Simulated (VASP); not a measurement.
# CuRhO2: X-ray absorption with a core hole, part 2 of 3

Aim: an X-ray absorption edge of CuRhO2 by the supercell core-hole method. The cell has space group R-3m. The start is a cell from a database of measured crystal structures.

VASP 6.6.1, plane waves and PAW; the level of theory is named at each step.

So far: Starting point; Supercell without a hole.

The database entry behind the starting cell differs from later determinations by our own check (c about 0.4 % long), so it need not match the best structure at ambient conditions.

**3. L2,3 edge, Wyckoff site Cu a, full hole**

This step: supercell core-hole method, LDA, full hole, spin-polarised from a ferromagnetic start; plane waves and PAW (Cu, Rh_pv, Cu, O) (VASP 6.6.1).

One core electron is taken from the first atom, which POSCAR lists as a species of its own, and NELECT stays that of the neutral valence shell, so the cell is charged against a background. NBANDS covers the range above the edge. The first density still holds the charge taken from the core, which is what the BRMIX lines of the log report.

File INCAR:

```
SYSTEM = CuRhO2
PREC = Accurate
ENCUT = 400
EDIFF = 1E-06
NELM = 100
ISMEAR = 0
SIGMA = 0.05
LREAL = .FALSE.
ALGO = Normal
GGA = CA
NBANDS = 184
ISPIN = 2
MAGMOM = 1 0 0 0 0 1 1 1 0 0 0 0 0 0 0 0
LASPH = .TRUE.
LMAXMIX = 4
LWAVE = .FALSE.
LCHARG = .FALSE.
KPAR = 4
ICORELEVEL = 2
CLNT = 1
CLN = 2
CLL = 1
CLZ = 1
CH_LSPEC = .TRUE.
CH_NEDOS = 1500
CH_SIGMA = 0.5
NELECT = 152
```

File POSCAR:

```
CuRhO2
1.0
   -6.1500000000      0.0000000000      0.0000000000
    3.0750000000     -5.3260562334      0.0000000000
   -3.0750000000     -1.7753520778      5.7216666667
Cu Rh Cu O
1 4 3 8
Direct
    0.5000000000      0.5000000000      0.0000000000
    0.5000000000      0.0000000000      0.5000000000
    0.5000000000      0.5000000000      0.5000000000
    0.0000000000      0.0000000000      0.5000000000
    0.0000000000      0.5000000000      0.5000000000
    0.5000000000      0.0000000000      0.0000000000
    0.0000000000      0.5000000000      0.0000000000
    0.0000000000      0.0000000000      0.0000000000
    0.7220000000      0.6110000000      0.6670000000
    0.7220000000      0.1110000000      0.6670000000
    0.2220000000      0.6110000000      0.6670000000
    0.2220000000      0.1110000000      0.6670000000
    0.2780000000      0.3890000000      0.3330000000
    0.2780000000      0.8890000000      0.3330000000
    0.7780000000      0.3890000000      0.3330000000
    0.7780000000      0.8890000000      0.3330000000
```

File KPOINTS:

```
Automatic mesh
0
Gamma
4 3 3
0 0 0
```

PAW data sets: Cu, Rh_pv, Cu and O (PBE family, release 64).

Started as:

```console
$ mpirun -np 8 vasp_std
```

Output:

```text
[banner, memory and clock lines left out]
running    8 mpi-ranks, on    1 nodes
 distrk:  each k-point on    2 cores,    4 groups
 distr:  one band on    1 cores,    2 groups

 POSCAR found type information on POSCAR CuRhCuO
 POSCAR found :  4 types and      16 ions
|                                                                             |
|           W    W    AA    RRRRR   N    N  II  N    N   GGGG   !!!           |
|           W    W   A  A   R    R  NN   N  II  NN   N  G    G  !!!           |
|           W    W  A    A  R    R  N N  N  II  N N  N  G       !!!           |
|           W WW W  AAAAAA  RRRRR   N  N N  II  N  N N  G  GGG   !            |
|           WW  WW  A    A  R   R   N   NN  II  N   NN  G    G                |
|           W    W  A    A  R    R  N    N  II  N    N   GGGG   !!!           |
|                                                                             |
|     For optimal performance we recommend to set                             |
|       NCORE = 2 up to number-of-cores-per-socket                            |
|     NCORE specifies how many cores store one orbital (NPAR=cpu/NCORE).      |
|     This setting can greatly improve the performance of VASP for DFT.       |
|     The default, NCORE=1 might be grossly inefficient on modern             |
|     multi-core architectures or massively parallel machines. Do your        |
|     Unfortunately you need to use the default for GW and RPA                |
|     calculations (for HF NCORE is supported but not extensively tested      |
|     yet).                                                                   |
|                                                                             |

 [... a notice as in an earlier step ...]

 LDA part: xc-table for (Slater(with rela. corr.)+CA(PZ))
 , standard interpolation
 [... a notice as in an earlier step ...]

 POSCAR, INCAR and KPOINTS ok, starting setup
 FFT: planning ... GRIDC
 FFT: planning ... GRID_SOFT
 FFT: planning ... GRID
 WAVECAR not read
 entering main loop
       N       E                     dE             d eps       ncg     rms          rms(c)
DAV:   1     0.145860403936E+04    0.14586E+04   -0.48517E+04 16504   0.968E+02
DAV:   2    -0.172422164075E+03   -0.16310E+04   -0.14184E+04 14080   0.317E+02
DAV:   3    -0.413134598785E+03   -0.24071E+03   -0.21362E+03 15000   0.117E+02
DAV:   4    -0.425246450267E+03   -0.12112E+02   -0.11911E+02 17200   0.289E+01
DAV:   5    -0.425449424553E+03   -0.20297E+00   -0.20282E+00 16680   0.418E+00BRMIX: very serious problems
 the old and the new charge density differ
 old charge density:   153.00000 new  152.00000
BRMIX: very serious problems
 the old and the new charge density differ
 old charge density:   153.00000 new  152.00000
BRMIX: very serious problems
 the old and the new charge density differ
 old charge density:   153.00000 new  152.00000
BRMIX: very serious problems
 the old and the new charge density differ
 old charge density:   153.00000 new  152.00000
    0.617E+01
DAV:   6    -0.423536366089E+03    0.19131E+01   -0.57238E+01 19816   0.868E+01    0.325E+01
DAV:   7    -0.404411968561E+03    0.19124E+02   -0.27666E+01 19400   0.627E+01    0.191E+01
DAV:   8    -0.405194723546E+03   -0.78275E+00   -0.59661E+00 20384   0.168E+01    0.117E+01
DAV:   9    -0.404917011494E+03    0.27771E+00   -0.59267E+00 19712   0.285E+01    0.735E+00
DAV:  10    -0.404150171078E+03    0.76684E+00   -0.59308E-01 20200   0.997E+00    0.195E+00
DAV:  11    -0.404103505429E+03    0.46666E-01   -0.11159E-01 23040   0.271E+00    0.523E-01
DAV:  12    -0.404103707795E+03   -0.20237E-03   -0.25285E-02 20480   0.603E-01    0.252E-01
DAV:  13    -0.404103053750E+03    0.65404E-03   -0.14319E-03 18672   0.221E-01    0.124E-01
DAV:  14    -0.404102955804E+03    0.97946E-04   -0.28379E-04 21072   0.106E-01    0.555E-02
DAV:  15    -0.404102936372E+03    0.19432E-04   -0.72162E-05 23800   0.708E-02    0.179E-02
DAV:  16    -0.404102938573E+03   -0.22007E-05   -0.22979E-05 17712   0.164E-02    0.102E-02
DAV:  17    -0.404102937617E+03    0.95606E-06   -0.30565E-06 15960   0.195E-02
   1 F= -.40410294E+03 E0= -.40410294E+03  d E =-.621943E-09  mag=     0.0000
 Starting Core_Hole_Spec
 Ending Core_Hole_Spec
```

Run time: 1.7 min. Hardware: 8 MPI ranks of AMD EPYC 9R45, shared host; peak memory 3.2 GiB.

From OUTCAR (step 3):

```text
NELECT = 152

 ion  position               nearest neighbor table
   1  0.500  0.500  0.000-   9 1.91  13 1.91
   2  0.500  0.000  0.500-  12 2.02  16 2.02  14 2.02  10 2.02  15 2.02  11 2.02   4 3.08   4 3.08
                             5 3.08   3 3.08   3 3.08   5 3.08
   3  0.500  0.500  0.500-  11 2.02  15 2.02  13 2.02   9 2.02  12 2.02  16 2.02   5 3.08   5 3.08
                             2 3.08   2 3.08   4 3.08   4 3.08
   4  0.000  0.000  0.500-  10 2.02  14 2.02  12 2.02  16 2.02   9 2.02  13 2.02   2 3.08   2 3.08
                             5 3.08   5 3.08   3 3.08   3 3.08
   5  0.000  0.500  0.500-   9 2.02  13 2.02  11 2.02  15 2.02  14 2.02  10 2.02   3 3.08   3 3.08
                             4 3.08   4 3.08   2 3.08   2 3.08
   6  0.500  0.000  0.000-  10 1.91  14 1.91
   7  0.000  0.500  0.000-  11 1.91  15 1.91
   8  0.000  0.000  0.000-  12 1.91  16 1.91
   9  0.722  0.611  0.667-   1 1.91   5 2.02   3 2.02   4 2.02
  10  0.722  0.111  0.667-   6 1.91   4 2.02   2 2.02   5 2.02
  11  0.222  0.611  0.667-   7 1.91   3 2.02   5 2.02   2 2.02
  12  0.222  0.111  0.667-   8 1.91   2 2.02   4 2.02   3 2.02
  13  0.278  0.389  0.333-   1 1.91   5 2.02   3 2.02   4 2.02
  14  0.278  0.889  0.333-   6 1.91   4 2.02   2 2.02   5 2.02
  15  0.778  0.389  0.333-   7 1.91   3 2.02   5 2.02   2 2.02
  16  0.778  0.889  0.333-   8 1.91   2 2.02   4 2.02   3 2.02

 Found     19 irreducible k-points:

   k-points           NKPTS =     19   k-points in BZ     NKDIM =     19   number of bands    NBANDS=    184

 the core state eigenenergies are
   1-  1s  -8951.8570  2s  -1110.8620  2p   -973.6953  3s   -115.7067  3p    -72.9031

   2-  1s -23025.2621  2s  -3330.4735  2p  -2983.5561  3s   -587.6399  3p   -473.6354
       3d   -291.4996  4s    -72.8470
   3-  1s -23025.2559  2s  -3330.4653  2p  -2983.5478  3s   -587.6391  3p   -473.6345
       3d   -291.4979  4s    -72.8616
   4-  1s -23025.2559  2s  -3330.4653  2p  -2983.5478  3s   -587.6391  3p   -473.6345
       3d   -291.4979  4s    -72.8616
   5-  1s -23025.2559  2s  -3330.4653  2p  -2983.5478  3s   -587.6391  3p   -473.6345
       3d   -291.4979  4s    -72.8616
   6-  1s  -8842.5679  2s  -1054.7527  2p   -909.2292  3s   -106.1767  3p    -63.5346

   7-  1s  -8842.5679  2s  -1054.7527  2p   -909.2292  3s   -106.1767  3p    -63.5346

   8-  1s  -8842.5679  2s  -1054.7527  2p   -909.2292  3s   -106.1767  3p    -63.5346

   9-  1s   -501.7625
  10-  1s   -501.6955
  11-  1s   -501.6955
  12-  1s   -501.6955
  13-  1s   -501.7625
  14-  1s   -501.6955
  15-  1s   -501.6955
  16-  1s   -501.6955

 E-fermi :   6.0874

 spin component 1
 k-point     1 :       0.0000    0.0000    0.0000
  band No.  band energies     occupation
    ...
     72       5.0738      1.00000
     73       5.1274      1.00000
     74       5.3553      1.00000
     75       5.5437      1.00000
     76       5.5437      1.00000
     77       7.2129      0.00000
     78       7.5703      0.00000
     79       7.7260      0.00000
     80       7.7260      0.00000
     81       7.9605      0.00000
    ...

 k-point     2 :       0.2500    0.0000   -0.0000
  band No.  band energies     occupation
    ...
     72       5.2358      1.00000
     73       5.3089      1.00000
     74       5.4077      1.00000
     75       5.5146      1.00000
     76       5.5857      1.00000
     77       6.6381      0.00000
     78       7.2941      0.00000
     79       7.3029      0.00000
     80       7.5118      0.00000
     81       8.3788      0.00000
    ...

 k-point     3 :       0.5000    0.0000   -0.0000
  band No.  band energies     occupation
    ...
     72       5.4019      1.00000
     73       5.5266      1.00000
     74       5.5277      1.00000
     75       5.6577      1.00000
     76       5.6766      1.00000
     77       6.8050      0.00000
     78       7.3679      0.00000
     79       7.4099      0.00000
     80       7.5305      0.00000
     81       7.9125      0.00000
    ...

 k-point     4 :       0.0000    0.3333    0.0000
  band No.  band energies     occupation
    ...
     72       5.2162      1.00000
     73       5.3132      1.00000
     74       5.4050      1.00000
     75       5.5571      1.00000
     76       5.5830      1.00000
     77       6.2840      0.00000
     78       7.2036      0.00000
     79       7.3996      0.00000
     80       7.4560      0.00000
     81       8.2965      0.00000
    ...

  Total      -21.2312685    -21.2312685    -32.6638255     -0.0000000      0.0000000      0.0000000
  in kB     -181.5027080   -181.5027080   -279.2378033     -0.0000000      0.0000000      0.0000000
  external PRESSURE =    -214.0810731 kB  Pullay stress =       0.0000000 kB

 POSITION                                       TOTAL-FORCE (eV/Angst)
 -----------------------------------------------------------------------------------
     -1.53750     -2.66303      0.00000        -0.000000      0.000000      0.000000
     -4.61250     -0.88768      2.86083        -0.000000      0.000000      0.000000
     -3.07500     -3.55070      2.86083        -0.000000      0.000000      0.000000
     -1.53750     -0.88768      2.86083        -0.000000      0.000000      0.000000
      0.00000     -3.55070      2.86083        -0.000000      0.000000      0.000000
     -3.07500      0.00000      0.00000        -0.000000      0.000000      0.000000
      1.53750     -2.66303      0.00000        -0.000000      0.000000      0.000000
      0.00000      0.00000      0.00000        -0.000000      0.000000      0.000000
     -4.61250     -4.43838      3.81635         0.000000     -0.000000      0.460518
     -6.15000     -1.77535      3.81635         0.071249      0.041136      1.225344
     -1.53750     -4.43838      3.81635        -0.000000     -0.082272      1.225344
     -3.07500     -1.77535      3.81635        -0.071249      0.041136      1.225344
     -1.53750     -2.66303      1.90532        -0.000000      0.000000     -0.460518
      0.00000     -5.32606      1.90532        -0.071249     -0.041136     -1.225344
     -4.61250     -2.66303      1.90532         0.000000      0.082272     -1.225344
     -3.07500     -5.32606      1.90532         0.071249     -0.041136     -1.225344
 -----------------------------------------------------------------------------------
    total drift:                                0.000000     -0.000000      0.000000

  FREE ENERGIE OF THE ION-ELECTRON SYSTEM (eV)
  ---------------------------------------------------
  free  energy   TOTEN  =      -404.1029376169 eV

  energy  without entropy=     -404.1029376163  energy(sigma->0) =     -404.10293762

[... 7 parts as in an earlier step ...]

[... 7 further parts left out ...]
```

Numbers from this step:

```yaml
free_energy_toten: -404.1029 eV
fermi_energy: 6.087 eV
```

Smoothed further by a Gaussian, to a width of roughly 1 to 1.2 eV in all; heights scale with one over the cell volume; the energy axis is the program's own, and the fall at its high end is where NBANDS ends. Imaginary dielectric function times 10^5 against photon energy; read off at these points:

```csv
photon energy (eV),xx,zz
920.0,0,0
921.0,5.3e-4,0.00171
922.0,0.100,0.212
923.0,2.55,2.81
924.0,6.28,6.33
925.0,4.35,5.13
926.0,3.83,3.80
927.0,1.84,0.404
928.0,5.22,0.214
928.6,6.73,0.223
929.0,6.32,0.250
930.0,4.85,0.637
931.0,4.18,1.50
932.0,5.72,2.96
933.0,4.79,3.86
934.0,5.12,5.59
935.0,4.52,4.22
936.0,3.66,3.23
937.0,4.31,3.65
938.0,4.89,5.64
939.0,3.63,3.56
940.0,5.19,4.81
941.0,9.19,9.01
942.0,10.5,7.43
943.0,13.1,9.23
944.0,10.3,6.69
945.0,8.02,5.91
946.0,7.04,4.17
947.0,7.16,7.59
948.0,11.1,15.0
948.2,11.2,15.6
948.4,11.2,15.7
949.0,10.1,13.4
950.0,8.79,8.58
951.0,7.71,10.9
952.0,5.28,9.43
953.0,4.88,8.59
954.0,4.63,7.30
955.0,5.12,7.18
956.0,4.33,5.37
957.0,1.66,2.34
958.0,0.0697,0.103
959.0,1.0e-4,1.5e-4
```

The smoothed xx curve reaches a tenth of its top at about 923 eV.

(Part 2 of 3 ends here.)

[Lines on the potential files, build, host, timing and source positions are cut from VASP's logs without a mark.]

[Logs are printed without paths, hosts, clocks, repeated set-up lines and the standing remarks that a program may print on its own settings, such as how far it seeks lower states.]

[Hosts, paths, dates, database ids (printed as entryN), source tags and the programs' standing remarks are cut or masked in the printed files.]
